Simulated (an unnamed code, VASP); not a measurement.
# GaP in two plane-wave programs, part 2 of 2

Wanted: the spread between two codes on one cell, functional and k mesh. The structure shown is the end of the unnamed-code relaxation below.

VASP 6.6.1 and the unnamed code.

So far, gap on the k-mesh: step 4 (comparison) 1.32.

## (6) VASP: single point, PBE, pair 2 (continued)

Level of this step: PBE; plane waves and PAW (P, Ga_d) (VASP).

Numbers of over 12 decimals in the logs are rounded to 6 here.

Parts of OUTCAR (step 6):

```text
  Total        1.4957095      1.4957095     -0.0311174      0.0000000      0.0000000      0.0000000
  in kB       60.2959802     60.2959802     -1.2544236      0.0000000      0.0000000      0.0000000
  external PRESSURE =      39.7791789 kB  Pullay stress =       0.0000000 kB

 POSITION                                       TOTAL-FORCE (eV/Angst)
 -----------------------------------------------------------------------------------
      3.96469      3.96469      4.26672        -0.000000     -0.000000     -0.000000
      0.00000      0.00000      0.00000         0.000000      0.000000      0.000000
 -----------------------------------------------------------------------------------
    total drift:                               -0.000001     -0.000001     -0.000000

  FREE ENERGIE OF THE ION-ELECTRON SYSTEM (eV)
  ---------------------------------------------------
  free  energy   TOTEN  =        -9.0673052614 eV

  energy  without entropy=       -9.0673052614  energy(sigma->0) =       -9.06730526

[... 1 part as in an earlier step ...]

[... 2 further parts left out ...]
[key lines of the parts left out:]
E-fermi :   5.5985
```

The run ends at a pressure of 3.98 GPa.

## (7) Differences

The two programs side by side:

| quantity | unnamed code | VASP | difference |
| --- | --- | --- | --- |
| pressure (GPa) | 4.10 | 3.98 | +0.12 |
| gap on the k mesh (eV) | 1.203 | 1.202 | +0.001 |

A gap on the mesh is an upper bound, since the band edges may lie between its points.

## (8) the unnamed code: relaxation, PBE

This run makes the geometry at which the two programs are then compared. The cell compared in this pair holds 41.25 Å³, against 39.74 Å³ for the pair before.

The structure compared here is the end of the unnamed-code relaxation.

Contents of input.yaml:

```yaml
crystal:
  lattice:
    - [0.0, 2.7257273324, 2.7532599317]
    - [2.7257273324, 0.0, 2.7532599317]
    - [2.7257273324, 2.7257273324, 0.0]
  atoms:
    - { symbol: P, position: [0.75, 0.75, 0.75] }
    - { symbol: Ga, position: [0.0, 0.0, 0.0] }
  conventional_axes: [[-1, 1, 1], [1, -1, 1], [1, 1, -1]]
kpoints:
  mp_grid: { grid: [12, 12, 12] }
hamiltonian:
  xc: pbe
  pseudopotentials: { kind: paw, paw: { folder: soft_1 } }
scf:
  occupations: { method: fixed }
output:
  forces: true
  stress: true
  eigenvalues: true
relax:
  adjacent_minimum: "off"
  f_tol: 0.001
  max_steps: 60
  cell: { stress_tol: 0.01, fix: [a, b, gamma] }
```

Started as:

```sh
> dft run input.yaml --threads 4 --pin off --max-ram 10240MiB --backend cpu --events-out ev --progress --plain --runs-dir out
```

Log:

```text
[...]
Crystal: 2 atoms, lattice volume = 40.911 Å³
Basis set: ecut = 420 eV, 837 PW (Γ), exchange–correlation on 54×54×54 points (8 copies of the dense FFT grid, shifted against one another)
Bands: 13, of which v1, the nominal top of the filled ones, is band 9 counted from 1 (8 counted from 0)
Symmetry: 8 space group operations
[...]
k-points: 163 of 1728 (time reversal used)
[...]
k-point 162: bands = [... 5 lower, -2.6890, 0.0940, 4.3018, 4.3018, 8.6139, 8.7929, 17.2847, 17.2847]
--- Relaxed structure (3 steps of the walk, 3 accepted, 1 SCFs on fresh bases) ---
[...]
cell:  # Å, volume = 41.2539 Å³
    - [0, 2.7257273324, 2.776321]
    - [2.7257273324, 0, 2.776321]
    - [2.7257273324, 2.7257273324, 0]
  atoms:
    - { symbol: P, position: [0.750000, 0.750000, 0.750000] }
    - { symbol: Ga, position: [0, 0, 0] }
[key lines of the parts left out:]
SCF converged after 7 iterations
Free energy (F): -4539.561359 eV
Fermi energy:    6.869851 eV
P = ⅓ Tr σ = 0.9275 GPa (9.275 kbar)
```

The job ended after 10 s (4 threads of Arm Neoverse V1, shared host; peak memory 0.43 GiB).

For the gap on the k-mesh, step 4 gave 1.32; this run, with cell volume +2.5 %, gives 1.54.

## (9) VASP: single point, PBE, pair 3

The same cell, functional and mesh now go to VASP, with its own data sets.

Contents of INCAR:

```
SYSTEM = GaP
PREC = Accurate
ENCUT = 500
EDIFF = 1E-06
NELM = 120
ISMEAR = 0
SIGMA = 0.01
LREAL = .FALSE.
ALGO = Normal
GGA = PE
NBANDS = 15
LORBIT = 11
LWAVE = .FALSE.
LCHARG = .FALSE.
ISIF = 2
LASPH = .TRUE.
GGA_COMPAT = .FALSE.
EFERMI = MIDGAP
KPAR = 2
```

Contents of POSCAR:

```
GaP
1.0
    0.0000000000      2.7257273324      2.7763214413
    2.7257273324      0.0000000000      2.7763214413
    2.7257273324      2.7257273324      0.0000000000
P Ga
1 1
Direct
    0.7500000000      0.7500000000      0.7500000000
    0.0000000000      0.0000000000      0.0000000000
```

Contents of KPOINTS:

```
Automatic mesh
0
Gamma
12 12 12
0 0 0
```

PAW data sets: P and Ga_d (PBE family, release 64).

Started as:

```sh
> mpirun -np 2 vasp_std
```

Log:

```text
[... set-up lines as in an earlier step ...]
 entering main loop
       N       E                     dE             d eps       ncg     rms          rms(c)
DAV:   1     0.807531853739E+02    0.80753E+02   -0.89815E+03  4954   0.168E+03
DAV:   2    -0.318678510781E+01   -0.83940E+02   -0.80312E+02  5576   0.312E+02
DAV:   3    -0.928395132850E+01   -0.60972E+01   -0.60751E+01  6101   0.682E+01
DAV:   4    -0.938544507882E+01   -0.10149E+00   -0.10147E+00  6082   0.958E+00
[...]
DAV:  10    -0.912426799138E+01   -0.68868E-04   -0.11340E-04  7675   0.112E-01    0.417E-02
DAV:  11    -0.912434034210E+01   -0.72351E-04   -0.10232E-04  5639   0.879E-02    0.530E-03
DAV:  12    -0.912433996008E+01    0.38202E-06   -0.30955E-06  6177   0.243E-02
   1 F= -.91243400E+01 E0= -.91243400E+01  d E =0.000000E+00
```

Parts of OUTCAR (step 9):

```text
  Total        0.3333176      0.3333176     -0.0241422      0.0000000      0.0000000      0.0000000
  in kB       12.9450642     12.9450642     -0.9376129      0.0000000      0.0000000      0.0000000
  external PRESSURE =       8.3175052 kB  Pullay stress =       0.0000000 kB

 POSITION                                       TOTAL-FORCE (eV/Angst)
 -----------------------------------------------------------------------------------
      4.08859      4.08859      4.16448         0.000000      0.000000      0.000000
      0.00000      0.00000      0.00000        -0.000000     -0.000000     -0.000000
 -----------------------------------------------------------------------------------
    total drift:                               -0.000001     -0.000001     -0.000001

  FREE ENERGIE OF THE ION-ELECTRON SYSTEM (eV)
  ---------------------------------------------------
  free  energy   TOTEN  =        -9.1243399601 eV

  energy  without entropy=       -9.1243399601  energy(sigma->0) =       -9.12433996

[... 1 part as in an earlier step ...]

[... 2 further parts left out ...]
[key lines of the parts left out:]
E-fermi :   5.2630
```

The run ends at a pressure of 0.83 GPa.

## (10) Side by side

Compared:

```
              quantity  unnamed  VASP  difference
        pressure (GPa)    0.93   0.83       +0.10
gap on the k mesh (eV)   1.538  1.537      +0.001
```

A gap on the mesh is an upper bound, since the band edges may lie between its points.

## (11) Summary of results

```yaml
difference_in_gap_on_the_k_mesh_single_point_pbe_pair_1: 7.8e-4 eV
difference_in_gap_on_the_k_mesh_single_point_pbe_pair_2: 7.3e-4 eV
difference_in_gap_on_the_k_mesh_single_point_pbe_pair_3: 9.7e-4 eV
```

**Reading.** The difference in gap on the k mesh is 9.7e-4 eV (single point, PBE, pair 3), within the 0.08 eV picked in this series as the mark of a large difference. 5 further pairs of this series are not shown here. Such differences can come from data sets, numerical settings and the points named under the comparisons, not from the functional's error against experiment.

[Lines on the potential files, build, host, timing and source positions are cut from VASP's logs without a mark.]

[Logs are printed without paths, hosts, clocks, repeated set-up lines and the standing remarks that a program may print on its own settings, such as how far it seeks lower states.]

[Hosts, paths, dates, database ids (printed as entryN), source tags and the programs' standing remarks are cut or masked in the printed files.]

[VASP runs that did not converge can be left out without a line of their own.]
